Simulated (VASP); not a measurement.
Write the native input for VASP 6.6.1 that does the following.

```yaml
Task: single point
Functional: PBEsol
Potentials_or_basis: VASP PAW PBE potentials, release 64 (Zr_sv, B)
Cutoff: 520 eV
k_mesh: 10 × 10 × 10
Occupations: fermi-dirac, width 0.05 eV
Spin: no spin polarisation
Ladder: free
Further_INCAR_settings: ALGO = Normal; EDIFF = 1e-07; NBANDS = 14
```

The structure of ZrB lies in POSCAR:

```
ZrB
1.0
    0.0000000000      2.3250000000      2.3250000000
    2.3250000000      0.0000000000      2.3250000000
    2.3250000000      2.3250000000      0.0000000000
Zr B
1 1
Direct
    0.0000000000      0.0000000000      0.0000000000
    0.5000000000      0.5000000000      0.5000000000
```

These files were run (other wordings do the same):

INCAR

```
  PREC = Accurate
  ENCUT = 520
  EDIFF = 1E-7
  ISMEAR = -1
  SIGMA = 0.05
  LREAL = F
  LASPH = T
  NELM = 60
  ALGO = Normal
  ISIF = 2
  LWAVE = F
  LCHARG = T
  GGA = PS
  LELF = T
  LVHAR = T
  NBANDS = 14
```

KPOINTS

```
regular mesh
0
Gamma
  10 10 10
```

Potentials or basis: VASP PAW PBE potentials, release 64 (Zr_sv, B).

Command:

```bash
$ cat potpaw_PBE.64/Zr_sv/POTCAR potpaw_PBE.64/B/POTCAR > POTCAR
$ mpirun -np 1 vasp_std > vasp.out
```

Results of the run:

```
Pressure               : 29.5 GPa
Band gap on the k mesh : none (metal or under the smearing width)
```

Caveat: the pressure on the cell as given is tens of GPa; the PAW data sets were made with another functional, which shifts forces and pressure a little.

Run time: 20 s on 1 thread of AMD EPYC 7R43 64-Core Processor (Zen 3), on a shared host, peak memory 0.11 GiB.
